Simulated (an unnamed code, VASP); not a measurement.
**NbC (Niobocarbide) in two plane-wave programs**

Wanted: the spread between two codes on one cell, functional and k mesh. The structure shown is the end of the unnamed-code relaxation below.

Calculated with the unnamed code; plane waves, with VASP 6.6.1 beside it; PBEsol.

## Step 1: The starting structure

Symmetry: Immm, No. 71, orthorhombic system. Conventional cell: a = 3.123 Å, b = 3.209 Å, c = 4.441 Å, α = 90.00°, β = 90.00°, γ = 90.00°. C has 6 Nb at 2.22 to 2.24 Å nearest. Nearest to Nb lie 6 C at 2.22 to 2.24 Å. Farther neighbours are not listed.

## Step 2: unnamed code: relaxation, PBEsol

The unnamed code runs on its PAW soft_1 files.

This run makes the geometry at which the two programs are then compared.

File input.yaml:

```yaml
crystal:
  lattice:
    - [0.0263991461, 2.2429803634, 2.2226094222]
    - [2.2429803634, 0.0263991461, 2.2226094222]
    - [2.2693795095, 2.2693795095, 0.0]
  atoms:
    - { symbol: C, position: [0.5, 0.5, 0.5] }
    - { symbol: Nb, position: [0.0, 0.0, 0.0] }
  conventional_axes: [[0, 0, 1], [1, -1, 0], [1, 1, -1]]
kpoints:
  mp_grid: { grid: [16, 16, 16] }
hamiltonian:
  xc: pbesol
  pseudopotentials: { kind: paw, paw: { folder: soft_1 }, xc_functional: pbe }
scf:
  occupations: { method: methfessel_paxton, width: 0.2 }
output:
  forces: true
  stress: true
  eigenvalues: true
relax:
  adjacent_minimum: "off"
  f_tol: 0.001
  max_steps: 60
  cell: { stress_tol: 0.01, fix: [a, angles] }
```

Launch:

```
$ dft run input.yaml --threads 4 --pin off --max-ram 10240MiB --backend cpu --events-out ev --progress --plain --runs-dir out
```

Numbers of over 12 decimals in the logs are rounded to 6 here.

What it wrote:

```text
Engine: dft, aarch64-unknown-linux-gnu
Pseudopotentials: kind: paw
Pseudopotential: C, paw, valence charge 4, recommended cutoff 420 eV (normal), soft_1/C.paw
Pseudopotential: Nb, paw, valence charge 13, recommended cutoff 420 eV (normal), soft_1/Nb.paw
Functional definition: PBEsol
  exchange = pbesol_x
  correlation = pbesol_c
Crystal: 2 atoms, lattice volume = 22.361 Å³
Basis set: ecut = 420 eV, 427 PW (Γ), exchange–correlation on 48×48×48 points (8 copies of the dense FFT grid, shifted against one another)
Bands: 13, of which v1, the nominal top of the filled ones, is band 9 counted from 1 (8 counted from 0)
Symmetry: 8 space group operations
Space group: Immm (ITA 71), of the structure as read, at distance tolerance 2.8e-5 Å
k-points: 621 of 4096
Non-local potential: C, projectors of the file, l = 0: 2, l = 1: 2, l = 2: 1
Non-local potential: Nb, projectors of the file, l = 0: 3, l = 1: 2, l = 2: 2, l = 3: 1
PAW form: soft (Blöchl's): semilocal exchange-correlation on the pseudo side does not see the compensation charge
PAW frozen core: C, regenerated for the run's functional, and the local potential with it (the file was generated under x = pbe(κ = 0.804, μ = 0.219515), c = pbe(β = 0.066725))
PAW frozen core: Nb, regenerated for the run's functional, and the local potential with it (the file was generated under x = pbe(κ = 0.804, μ = 0.219515), c = pbe(β = 0.066725))
PAW one-centre angular grid: C, 110 points (default); XC on 64 Gauss nodes
PAW one-centre angular grid: Nb, 590 points (default); XC on 64 Gauss nodes
Initial density: superposition of atomic densities (chi_scale 0.1, normalization cell, long waves kept (reshape's long-wave potential 0.00 eV rms))
Initial wavefunctions: pseudopotential atomic-orbital guess
Functional: x = pbesol(κ = 0.804, μ = 0.123457), c = pbesol(β = 0.046)
SCF iter   1: F=—  HF=-4745.544079 eV  |F-HF|=—  |Δ(HF+E_count)|=         —  Δρ=1.59e-1  dr2=8.34e0  ethr=3.10e-3  ⟨swp⟩=5.0  Hψ=38638  notcnv=0
preconditioner: auto → none  [metal: Δε(μ)=0.006 eV  Ē_g=10.608 eV  σ=0.200 eV  W_gap=0.02  n_scr=8 (ndim 8)  ℏωp=23.6 eV  f_vac=0.000  D(μ)=0.67/eV (n_scr^D=0)  sad-step TF]
SCF iter   2: F=—  HF=-4744.468381 eV  |F-HF|=—  |Δ(HF+E_count)|=    1.08e0  S|Δr|=    0.00e0  Δρ=1.13e-1  dr2=4.22e0  ethr=3.10e-3  ⟨swp⟩=2.1  Hψ=15767  notcnv=0  defer=155
SCF iter   3: F=—  HF=-4743.427825 eV  |F-HF|=—  |Δ(HF+E_count)|=    1.04e0  S|Δr|=    0.00e0  Δρ=2.00e-2  dr2=1.24e-1  ethr=3.10e-3  ⟨swp⟩=5.0  Hψ=64647  notcnv=0  defer=8
automatic band count: the SCF goes on with 17 bands, as 13 were too few: the levels above may hold too much charge
SCF iter   4: F=—  HF=-4743.402642 eV  |F-HF|=—  |Δ(HF+E_count)|=   2.52e-2  S|Δr|=    0.00e0  Δρ=1.08e-3  dr2=6.93e-5  ethr=7.27e-4  ⟨swp⟩=1.0  Hψ=15525  notcnv=0  defer=52
SCF iter   5: F=—  HF=-4743.402797 eV  |F-HF|=—  |Δ(HF+E_count)|=   1.55e-4  S|Δr|=    0.00e0  Δρ=2.32e-4  dr2=9.44e-6  ethr=4.08e-7  ⟨swp⟩=2.3  Hψ=12773  notcnv=0  defer=52
SCF iter   6: F=—  HF=-4743.402798 eV  |F-HF|=—  |Δ(HF+E_count)|=   6.28e-7  S|Δr|=    0.00e0  Δρ=3.28e-5  dr2=1.81e-7  ethr=5.56e-8  ⟨swp⟩=2.5  Hψ=13388  notcnv=0  defer=52
SCF iter   7: F=-4743.402798 eV  HF=-4743.402798 eV  |F-HF|=2.81e-9  |Δ(HF+E_count)|=   3.72e-8  S|Δr|=    0.00e0  Δρ=5.46e-6  dr2=5.13e-9  ethr=5.88e-10  ⟨swp⟩=8.0  Hψ=47925  notcnv=0
SCF 1 converged in 7 iterations: F = -4743.402798 eV  dr2 = 5.13e-9
  greatest PAW one-centre occupation: 0.998 electrons in one spin orbital (limit 2), on the Nb atom at site 1 (counted from 0), in its partial waves of l = 0
relax step   1: F+E_penalty+E_count = -4743.40279763 eV  Δ(F+E_penalty+E_count) = +0.000e0 eV  max|allowed force component| = 2.761e-30 eV/Å  Δτ_max = 0.0000 Å  P = -4.591 GPa  Ω = 22.361 Å³  fix = [a, alpha, beta, gamma]  reactions: a -10.427 GPa  (7 SCF iters, dr2 threshold 1.00e-7 eV, accepted)
[...]
relax step   4: F+E_penalty+E_count = -4743.40351832 eV  Δ(F+E_penalty+E_count) = -5.726e-7 eV  max|allowed force component| = 6.311e-30 eV/Å  Δτ_max = 0.0000 Å  P = -3.188 GPa  Ω = 22.258 Å³  energy of the carried Pulay correction = +9.086e-5 eV  fix = [a, alpha, beta, gamma]  reactions: a -9.567 GPa  (3 SCF iters, dr2 threshold 7.69e-10 eV, accepted)
[...]
relax step   5: F+E_penalty+E_count = -4743.40343026 eV  Δ(F+E_penalty+E_count) = +8.806e-5 eV  max|allowed force component| = 4.733e-30 eV/Å  Δτ_max = 0.0000 Å  P = -3.193 GPa  Ω = 22.258 Å³  fix = [a, alpha, beta, gamma]  reactions: a -9.569 GPa  stress off target by 1.07e-2 GPa on what of the cell is left free  SCF on the basis re-selected at this cell (its energy is not comparable with the rows above)  (5 SCF iters)
[...]
relax step   6: F+E_penalty+E_count = -4743.40343060 eV  Δ(F+E_penalty+E_count) = -3.373e-7 eV  max|allowed force component| = 4.339e-30 eV/Å  Δτ_max = 0.0000 Å  P = -3.189 GPa  Ω = 22.257 Å³  energy of the carried Pulay correction = +3.231e-7 eV  fix = [a, alpha, beta, gamma]  reactions: a -9.566 GPa  (3 SCF iters, dr2 threshold 2.86e-10 eV, accepted)
[...]
relax step   7: F+E_penalty+E_count = -4743.40343028 eV  Δ(F+E_penalty+E_count) = +3.230e-7 eV  max|allowed force component| = 4.339e-30 eV/Å  Δτ_max = 0.0000 Å  P = -3.189 GPa  Ω = 22.257 Å³  fix = [a, alpha, beta, gamma]  reactions: a -9.566 GPa  stress off target by 1.18e-4 GPa on what of the cell is left free  SCF on the basis re-selected at this cell (its energy is not comparable with the rows above)  (6 SCF iters)
basis re-selected at this cell: Δ(F+E_penalty+E_count) = +3.230e-7 eV, ΔP = +0.000 GPa vs the last step (what re-selecting the basis moved, of the pressure what is left beyond the Pulay correction that the steps carried, after the strain that the cell walked since its last selection, with what the two solves' SCF thresholds leave and, on support functions, any second-order correction that the steps lacked; it is no m [...]
SCF converged after 6 iterations
Stability not checked: this state was not tested for a lower state beside it, because cold or Methfessel-Paxton smearing, or corrected tetrahedra, fill the levels in a way that the test cannot read (fill_not_monotonic; see scf.lower_state_search)
Free energy (F): -4743.403430 eV
Harris-Foulkes:  -4743.403430 eV  (|F-HF|=9.09e-13)
Internal energy: -4743.403175 eV  (E = F + TS)
E sigma→0 (E₀):  -4743.403366 eV
Entropy (-TS):   -0.000256 eV (-0.128 meV/atom)
Fermi energy:    18.743182 eV
--- Per-component energies (eV) ---
  E_band       = -32.861276
  E_kinetic    = 460.085366
  E_local      = -647.575204  (includes V_loc(G=0)·N_el)
  E_nonlocal   = 117.290937
  E_hartree    = 211.171001
  E_xc         = -212.887414
  E_vxc        = -259.941133  (∫ρ·V_xc dr)
  E_paw        = -3121.332851  (= ΣΔE_a)
  E_vpaw       = -125.063288  (= ΣTr[D̂ρ^β])
  E_aug_tail   = 0.000048  (compensation charges beyond the density's cutoff)
  E_ewald      = -1550.364868
  E_core_change = 0.209810  (= ΣΔE_core)
  E_smearing   = -0.000256  (= −TS)
  E_closure    = 0.000000  (closes the sum)
  Σ components = -4743.403430   (vs F -4743.403430, Δ=0.00e0)
--- Forces (eV/Å), atoms counted from 1 ---
  atom   1  C     -0.00000000    -0.00000000    -0.00000000
  atom   2  Nb     0.00000000     0.00000000     0.00000000
  max |Σ_I F_I| component: 5.92e-30 eV/Å
--- Stress (GPa, compression-positive) ---
       -4.782877      -4.782760       0.000000
       -4.782760      -4.782877      -0.000000
        0.000000      -0.000000       0.000108
  P = ⅓ Tr σ = -3.1885 GPa (-31.885 kbar)
--- Band table (eV; the first three rows and the last of 621) ---
  k-point 0: bands = [... 5 lower, 17.2111, 17.4585, 17.5685, 18.4412, 18.5802, 18.6375, 19.0672, 19.1580, ... 4 higher]
  k-point 1: bands = [... 5 lower, 16.8296, 17.2017, 17.3779, 17.9915, 18.0508, 18.7583, 20.0394, 20.0808, ... 4 higher]
  k-point 2: bands = [... 5 lower, 15.9714, 16.4367, 16.5822, 18.0220, 18.1526, 19.1553, 21.3068, 21.3700, ... 4 higher]
  k-point 620: bands = [... 5 lower, 14.5105, 14.9701, 17.2819, 17.5692, 20.7747, 22.0179, 22.0301, 25.3852, ... 4 higher]
--- Relaxed structure (5 steps of the walk, 5 accepted, 2 SCFs on fresh bases) ---
  F+E_penalty+E_count = -4743.40343028 eV   max|allowed force component| = 4.339e-30 eV/Å   (the final SCF, on the basis selected at the relaxed cell)
  cell:  # Å, volume = 22.2573 Å³
    - [0.030393, 2.238986, 2.220340]
    - [2.238986, 0.030393, 2.220340]
    - [2.2693795095, 2.2693795095, -2.314976491590186e-19]
  atoms:
    - { symbol: C, position: [0.5, 0.5, 0.500000] }
    - { symbol: Nb, position: [0, 0, 0] }
```

It took 35 s on 4 threads of Arm Neoverse N1, shared host; peak memory 0.53 GiB.

In the SCF lines HF is the Harris–Foulkes energy and dr2 the Hartree energy of the density residual, in eV; the loop may stop once dr2 is under the threshold and the program's other checks hold. Hψ counts applications of the Hamiltonian.

## Step 3: VASP: single point, PBEsol, pair 1

The same cell, functional, mesh and smearing now go to VASP, with its own data sets.

Lines of VASP's logs that name or quote its potential files are left out.

File INCAR:

```
SYSTEM = NbC
PREC = Accurate
ENCUT = 600
EDIFF = 1E-06
NELM = 120
ISMEAR = 1
SIGMA = 0.2
LREAL = .FALSE.
ALGO = Normal
GGA = PS
NBANDS = 14
LASPH = .TRUE.
LORBIT = 11
LWAVE = .FALSE.
LCHARG = .FALSE.
ISIF = 2
GGA_COMPAT = .FALSE.
KPAR = 2
```

File POSCAR:

```
NbC
1.0
    0.0303934317      2.2389860778      2.2203399465
    2.2389860778      0.0303934317      2.2203399465
    2.2693795095      2.2693795095      0.0000000000
C Nb
1 1
Direct
    0.5000000000      0.5000000000      0.5000000000
    0.0000000000      1.0000000000      0.0000000000
```

File KPOINTS:

```
Automatic mesh
0
Gamma
16 16 16
0 0 0
```

The projector-augmented-wave data sets are C and Nb_sv (PBE family, release 64).

Launch:

```
$ mpirun -np 2 vasp_std
```

What it wrote:

```text
[banner, memory and clock lines left out]
running    2 mpi-ranks, on    1 nodes
 distrk:  each k-point on    1 cores,    2 groups
 distr:  one band on    1 cores,    1 groups

 POSCAR found type information on POSCAR C Nb
 POSCAR found :  2 types and       2 ions
|                                                                             |
|               ----> ADVICE to this user running VASP <----                  |
|                                                                             |
|     You enforced a specific xc type in the INCAR file but a different       |
|     [... a line on the potential file left out ...]
|     I HOPE YOU KNOW WHAT YOU ARE DOING!                                     |
|                                                                             |

 LDA part: xc-table for (Slater+PW92), standard interpolation
 POSCAR, INCAR and KPOINTS ok, starting setup
 FFT: planning ... GRIDC
 FFT: planning ... GRID_SOFT
 FFT: planning ... GRID
 WAVECAR not read
 entering main loop
       N       E                     dE             d eps       ncg     rms          rms(c)
DAV:   1     0.156927858399E+03    0.15693E+03   -0.98132E+03 17396   0.136E+03
DAV:   2    -0.168716430942E+02   -0.17380E+03   -0.16502E+03 19926   0.452E+02
DAV:   3    -0.249347972822E+02   -0.80632E+01   -0.77239E+01 25266   0.834E+01
DAV:   4    -0.254276586265E+02   -0.49286E+00   -0.49204E+00 25022   0.199E+01
DAV:   5    -0.254419700407E+02   -0.14311E-01   -0.14304E-01 26218   0.272E+00    0.130E+01
DAV:   6    -0.219681580607E+02    0.34738E+01   -0.93470E+00 26836   0.324E+01    0.361E+00
DAV:   7    -0.218607342802E+02    0.10742E+00   -0.53709E-01 22322   0.810E+00    0.244E+00
DAV:   8    -0.218547810815E+02    0.59532E-02   -0.17861E-01 25672   0.410E+00    0.131E+00
DAV:   9    -0.218453059275E+02    0.94752E-02   -0.40950E-02 22290   0.183E+00    0.408E-01
DAV:  10    -0.218454021947E+02   -0.96267E-04   -0.22003E-03 23000   0.500E-01    0.423E-02
DAV:  11    -0.218453848613E+02    0.17333E-04   -0.14004E-04 26930   0.110E-01    0.161E-02
DAV:  12    -0.218453845085E+02    0.35272E-06   -0.48494E-06 21884   0.270E-02
   1 F= -.21845385E+02 E0= -.21845299E+02  d E =-.257535E-03
```

(Part 1 of 2 ends here.)

[Lines on the potential files, build, host, timing and source positions are cut from VASP's logs without a mark.]

[Logs are printed without paths, hosts, clocks, repeated set-up lines and the standing remarks that a program may print on its own settings, such as how far it seeks lower states.]

[Hosts, paths, dates, database ids (printed as entryN), source tags and the programs' standing remarks are cut or masked in the printed files.]

[VASP runs that did not converge can be left out without a line of their own.]
